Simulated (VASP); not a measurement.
# SrIr2 (Fd-3m) in VASP: single point with LDA

Aim: the single point of SrIr2 with LDA.

Program: VASP 6.6.1. These are calculated values, not measurements. Logs are shortened: lines on timing, memory, paths and dates and some standing lists are left out, and cuts for length are marked.

**1. The cell of the first run**

It takes space group Fd-3m (No. 227, cubic). The conventional cell has a = 7.580 Å, b = 7.580 Å, c = 7.580 Å, α = 90.00°, β = 90.00°, γ = 90.00°. Within 4.1 Å of Sr (site symmetry -43m) lie 12 Ir at 3.14 Å and 4 Sr at 3.28 Å. Ir (site symmetry -3m) has 6 Ir at 2.68 Å and 6 Sr at 3.14 Å within 3.5 Å.

**2. Single point, LDA**

The input, INCAR:

```
PREC = Accurate ; ENCUT = 560
EDIFF = 1E-6 ; ISMEAR = 1
SIGMA = 0.15 ; LREAL = False
LASPH = True ; NELM = 120
ALGO = Normal ; ISIF = 2
LWAVE = False ; LCHARG = False
NBANDS = 53 ; GGA_COMPAT = False
```

The input, KPOINTS:

```
regular mesh
0
Gamma
  6 6 6
```

The input, POSCAR:

```
SrIr2
1.0
    0.0000000000      3.7902420184      3.7902420184
    3.7902420184      0.0000000000      3.7902420184
    3.7902420184      3.7902420184      0.0000000000
Sr Ir
2 4
Direct
    0.0000000000      0.0000000000      0.0000000000
    0.2500000000      0.2500000000      0.2500000000
    0.6250000000      0.6250000000      0.6250000000
    0.1250000000      0.6250000000      0.6250000000
    0.6250000000      0.6250000000      0.1250000000
    0.6250000000      0.1250000000      0.6250000000
```

Potentials or basis: VASP PAW LDA potentials, release 64 (Sr_sv, Ir_sv_GW).

Command:

```console
cat potpaw_LDA.64/Sr_sv/POTCAR potpaw_LDA.64/Ir_sv_GW/POTCAR > POTCAR
mpirun -np 1 vasp_std > vasp.out
```

OUTCAR:

```text
PREC = Accurate
   ENCUT = 560
   EDIFF = 1E-6
   ISMEAR = 1
   LREAL = False
   LASPH = True
   NELM = 120
   ISIF = 2

 ion  position               nearest neighbor table
   1  0.000  0.000  0.000-   3 3.14   3 3.14   4 3.14   5 3.14   6 3.14   3 3.14   6 3.14   4 3.14
                             6 3.14   5 3.14   4 3.14   5 3.14   2 3.28   2 3.28   2 3.28   2 3.28
   2  0.250  0.250  0.250-   4 3.14   5 3.14   6 3.14   3 3.14   3 3.14   3 3.14   4 3.14   4 3.14
                             5 3.14   6 3.14   5 3.14   6 3.14   1 3.28   1 3.28   1 3.28   1 3.28
   3  0.625  0.625  0.625-   4 2.68   5 2.68   6 2.68   5 2.68   6 2.68   4 2.68   1 3.14   2 3.14
                             1 3.14   2 3.14   1 3.14   2 3.14
   4  0.125  0.625  0.625-   3 2.68   5 2.68   6 2.68   3 2.68   5 2.68   6 2.68   1 3.14   2 3.14
                             2 3.14   1 3.14   2 3.14   1 3.14
   5  0.625  0.625  0.125-   3 2.68   3 2.68   4 2.68   6 2.68   6 2.68   4 2.68   1 3.14   2 3.14
                             1 3.14   2 3.14   1 3.14   2 3.14
   6  0.625  0.125  0.625-   3 2.68   5 2.68   3 2.68   4 2.68   5 2.68   4 2.68   1 3.14   2 3.14
                             1 3.14   2 3.14   1 3.14   2 3.14

  LATTYP: Found a face centered cubic cell.
 ALAT       =     7.5804840368

  Lattice vectors:

 A1 = (   0.0000000000,   3.7902420184,   3.7902420184)
 A2 = (   3.7902420184,   0.0000000000,   3.7902420184)
 A3 = (   3.7902420184,   3.7902420184,   0.0000000000)

Analysis of symmetry for initial positions (statically):
=====================================================================
 Subroutine PRICEL returns:
 Original cell was already a primitive cell.

 Routine SETGRP: Setting up the symmetry group for a
 face centered cubic supercell.

 Subroutine GETGRP returns: Found 48 space group operations
 (whereof 24 operations were pure point group operations)
 out of a pool of 48 trial point group operations.

The static configuration has the point symmetry T_d .
 The point group associated with its full space group is O_h .

Analysis of symmetry for dynamics (positions and initial velocities):
=====================================================================
 Subroutine PRICEL returns:
 Original cell was already a primitive cell.

 Routine SETGRP: Setting up the symmetry group for a
 face centered cubic supercell.

 Subroutine GETGRP returns: Found 48 space group operations
 (whereof 24 operations were pure point group operations)
 out of a pool of 48 trial point group operations.

The dynamic configuration has the point symmetry T_d .
 The point group associated with its full space group is O_h .

 Subroutine INISYM returns: Found 48 space group operations
 (whereof 24 operations are pure point group operations),
 and found     1 'primitive' translations

----------------------------------------------------------------------------------------

                                     Primitive cell

  volume of cell :     108.9007

  direct lattice vectors                    reciprocal lattice vectors
     0.000000000  3.790242018  3.790242018    -0.131917697  0.131917697  0.131917697
     3.790242018  0.000000000  3.790242018     0.131917697 -0.131917697  0.131917697
     3.790242018  3.790242018  0.000000000     0.131917697  0.131917697 -0.131917697

  length of vectors
     5.360211667  5.360211667  5.360211667     0.228488154  0.228488154  0.228488154

  position of ions in fractional coordinates (direct lattice)
     0.000000000  0.000000000  0.000000000
     0.250000000  0.250000000  0.250000000
     0.625000000  0.625000000  0.625000000
     0.125000000  0.625000000  0.625000000
     0.625000000  0.625000000  0.125000000
     0.625000000  0.125000000  0.625000000

  ion indices of the primitive-cell ions
   primitive index   ion index
                 1           1
                 2           2
                 3           3
                 4           4
                 5           5
                 6           6

----------------------------------------------------------------------------------------

 KPOINTS: regular mesh

Automatic generation of k-mesh.
 Grid dimensions read from file:
 generate k-points for:    6    6    6

 Generating k-lattice:

  Cartesian coordinates                     Fractional coordinates (reciprocal lattice)
    -0.021986283  0.021986283  0.021986283     0.166666667  0.000000000  0.000000000
     0.021986283 -0.021986283  0.021986283     0.000000000  0.166666667  0.000000000
     0.021986283  0.021986283 -0.021986283     0.000000000  0.000000000  0.166666667

  Length of vectors
     0.038081359  0.038081359  0.038081359

  Shift w.r.t. Gamma in fractional coordinates (k-lattice)
     0.000000000  0.000000000  0.000000000

 Subroutine IBZKPT returns following result:
 ===========================================

 Found     16 irreducible k-points:

 Following reciprocal coordinates:
            Coordinates               Weight
  0.000000  0.000000  0.000000      1.000000
  0.166667  0.000000  0.000000      8.000000
  0.333333  0.000000  0.000000      8.000000
  0.500000  0.000000  0.000000      4.000000
  0.166667  0.166667  0.000000      6.000000
  0.333333  0.166667  0.000000     24.000000
[... 8 lines left out ...]
 -0.333333  0.333333  0.166667     24.000000
 -0.333333  0.500000  0.166667     12.000000
   k-points           NKPTS =     16   k-points in BZ     NKDIM =     16   number of bands    NBANDS=     53
   number of dos      NEDOS =    301   number of ions     NIONS =      6
   total plane-waves  NPLWV =  74088
   dimension x,y,z NGX =    42 NGY =   42 NGZ =   42
   dimension x,y,z NGXF=    84 NGYF=   84 NGZF=   84
   ions per type =               2   4
   NGX,Y,Z   is equivalent  to a cutoff of  13.03, 13.03, 13.03 a.u.
   NGXF,Y,Z  is equivalent  to a cutoff of  26.05, 26.05, 26.05 a.u.
 SYSTEM =  unknown system
   PREC   = accura    normal or accurate (medium, high low for compatibility)
   ISTART =      0    job   : 0-new  1-cont  2-samecut
   ICHARG =      2    charge: 1-file 2-atom 10-const
   ISPIN  =      1    spin polarized calculation?
   LNONCOLLINEAR =      F non collinear calculations
   LSORBIT =      F    spin-orbit coupling
   LASPH  =      T    aspherical Exc in radial PAW
   ENCUT  =  560.0 eV  41.16 Ry    6.42 a.u.  10.34 10.34 10.34*2*pi/ulx,y,z
   NELM   =    120;   NELMIN=  2; NELMDL= -5     # of ELM steps
   EDIFF  = 0.1E-05   stopping-criterion for ELM
   LREAL  =      F    real-space projection
   EDIFFG = 0.1E-04   stopping-criterion for IOM
   NSW    =      0    number of steps for IOM
   IBRION =     -1    ionic relax: 0-MD 1-quasi-New 2-CG
   NFREE  =      0    steps in history (QN), initial steepest desc. (CG)
   ISIF   =      2    stress and relaxation
   ISYM   =      2    0-nonsym 1-usesym 2-fastsym
   POTIM  = 0.5000    time-step for ionic-motion
   TEBEG  =    0.0;   TEEND  =   0.0 temperature during run
   PSTRESS=    0.0 pullay stress
   NELECT =      88.0000    total number of electrons
   NUPDOWN=      -1.0000    fix difference up-down
   EMIN   =  10.00;   EMAX   =-10.00  energy-range for DOS
   EFERMI =   0.00;   METHOD = LEGACY
   ISMEAR =     1;   SIGMA  =   0.15  broadening in eV -4-tet -1-fermi 0-gaus
   EFERMI_NEDOS =   21; number of points for ismear=-14 and -15
   IALGO  =     38    algorithm
   IMIX   =      4    mixing-type and parameters
     AMIX     =   0.40;   BMIX     =  1.00
     AMIX_MAG =   1.60;   BMIX_MAG =  1.00
  volume/ion in A,a.u.               =      18.15       122.48
  Fermi-wavevector in a.u.,A,eV,Ry     =   1.524844  2.881538 31.635581  2.325150
  Thomas-Fermi vector in A             =   2.633096
   LORBIT       =      0    0 simple, 1 ext, 2 COOP (PROOUT), +10 PAW based schemes
   GGA     = CA    functional components
   LHFCALC =     F    Hartree Fock is set to
   AEXX    =    0.0000 exact exchange contribution
   IVDW    =     0    specifies the selected vdW correction
   LEPSILON=     F    determine dielectric tensor
   LRPA    =     F    only Hartree local field effects (RPA)
 non-spin polarized calculation
 Methfessel and Paxton  Order N= 1 SIGMA  =   0.15
  energy-cutoff  :      560.00
  volume of cell :      108.90
 maximum number of plane-waves:      3302
 NGX is ok and might be reduce to    42
   NGX = 21   NGY = 21   NGZ = 21

 number of electron      88.0000000 magnetization

 Free energy of the ion-electron system (eV)
  ---------------------------------------------------
  ext. energy  EPLUGINS =         0.00000000
  ---------------------------------------------------
  free energy    TOTEN  =       -49.07737465 eV

  energy without entropy =      -49.07341248  energy(sigma->0) =      -49.07605393

 E-fermi :   7.5857     XC(G=0): -12.6867

 val. band max:        7.5695306171   @ k =   0.3333   0.1667   0.0000
 cond. band min:       7.6151661224   @ k =   0.5000   0.0000   0.0000
 fundamental gap:      0.0456355053
 Fermi energy:         7.5857079742

 k-point     1 :       0.0000    0.0000    0.0000
  band No.  band energies     occupation
      1     -83.6938      2.00000
      2     -83.6395      2.00000
      3     -83.6395      2.00000
      4     -83.6395      2.00000
      5     -41.4984      2.00000
      6     -40.9716      2.00000
[... 45 lines left out ...]
     52      12.3603      0.00000
     53      12.3603      0.00000

 k-point     2 :       0.1667    0.0000    0.0000
  band No.  band energies     occupation
      1     -83.6910      2.00000
      2     -83.6424      2.00000
      3     -83.6396      2.00000
      4     -83.6396      2.00000
      5     -41.4667      2.00000
      6     -40.9760      2.00000
[... 45 lines left out ...]
     52      12.1275      0.00000
     53      12.1275      0.00000
[... 726 lines left out ...]
     52      11.9343      0.00000
     53      13.1049      0.00000

 k-point    16 :      -0.3333    0.5000    0.1667
  band No.  band energies     occupation
      1     -83.6667      2.00000
      2     -83.6667      2.00000
      3     -83.6395      2.00000
      4     -83.6395      2.00000
      5     -41.1866      2.00000
      6     -41.1866      2.00000
[... 45 lines left out ...]
     52      12.0559      0.00000
     53      13.2333      0.00000

------------------------ aborting loop because EDIFF is reached ----------------------------------------

  FORCE on cell =-STRESS in cart. coord.  units (eV):
  Direction    XX          YY          ZZ          XY          YZ          ZX
  --------------------------------------------------------------------------------------
  -------------------------------------------------------------------------------------
  Total        0.0716284      0.0716284      0.0716284      0.0000000      0.0000000     -0.0000000
  in kB        1.0538159      1.0538159      1.0538159      0.0000000      0.0000000     -0.0000000
  external PRESSURE =       1.0538159 kB  Pullay stress =       0.0000000 kB

 VOLUME and BASIS-vectors are now :
 -----------------------------------------------------------------------------
  energy-cutoff  :      560.00
  volume of cell :      108.90
      direct lattice vectors                 reciprocal lattice vectors
     0.000000000  3.790242018  3.790242018    -0.131917697  0.131917697  0.131917697
     3.790242018  0.000000000  3.790242018     0.131917697 -0.131917697  0.131917697
     3.790242018  3.790242018  0.000000000     0.131917697  0.131917697 -0.131917697

 POSITION                                       TOTAL-FORCE (eV/Angst)
 -----------------------------------------------------------------------------------
      0.00000      0.00000      0.00000         0.000000     -0.000000      0.000000
      1.89512      1.89512      1.89512        -0.000000     -0.000000     -0.000000
      4.73780      4.73780      4.73780         0.000000      0.000000      0.000000
      4.73780      2.84268      2.84268         0.000000      0.000000      0.000000
      2.84268      2.84268      4.73780         0.000000      0.000000      0.000000
      2.84268      4.73780      2.84268         0.000000      0.000000      0.000000
 -----------------------------------------------------------------------------------
    total drift:                                0.000000      0.000000      0.000000

  FREE ENERGIE OF THE ION-ELECTRON SYSTEM (eV)
  ---------------------------------------------------
  free  energy   TOTEN  =       -49.0773746513 eV

  energy  without entropy=      -49.0734124847  energy(sigma->0) =      -49.07605393
```

Wall time 2.3 min (1 thread of Intel Xeon Platinum 8375C at 2.90GHz (Ice Lake), shared host); peak memory 0.26 GiB.

Results:

* Free energy: -49.0774 eV
* Pressure: 0.1 GPa
* Band gap on the k mesh: zero (bands 44 and 45 overlap by 0.97 eV)

Levels at points of the mesh, in eV from the Fermi level:
| k point | band 42 | band 43 | band 44 | band 45 | band 46 | band 47 |
| --- | --- | --- | --- | --- | --- | --- |
| (0.00, 0.00, 0.00) | -0.20 | 0.78 | 0.78 | 1.41 | 1.46 | 1.46 |
| (0.50, 0.00, 0.00) | -0.43 | -0.39 | 0.03 | 0.03 | 2.03 | 2.44 |
| (0.50, 0.50, 0.00) | -1.63 | -0.31 | -0.31 | -0.19 | -0.19 | 1.95 |

Caveat: spin-orbit coupling is left out, which moves the levels of the heavy elements.

The gap in the log of VASP goes by the Fermi energy; the results here count the filled bands.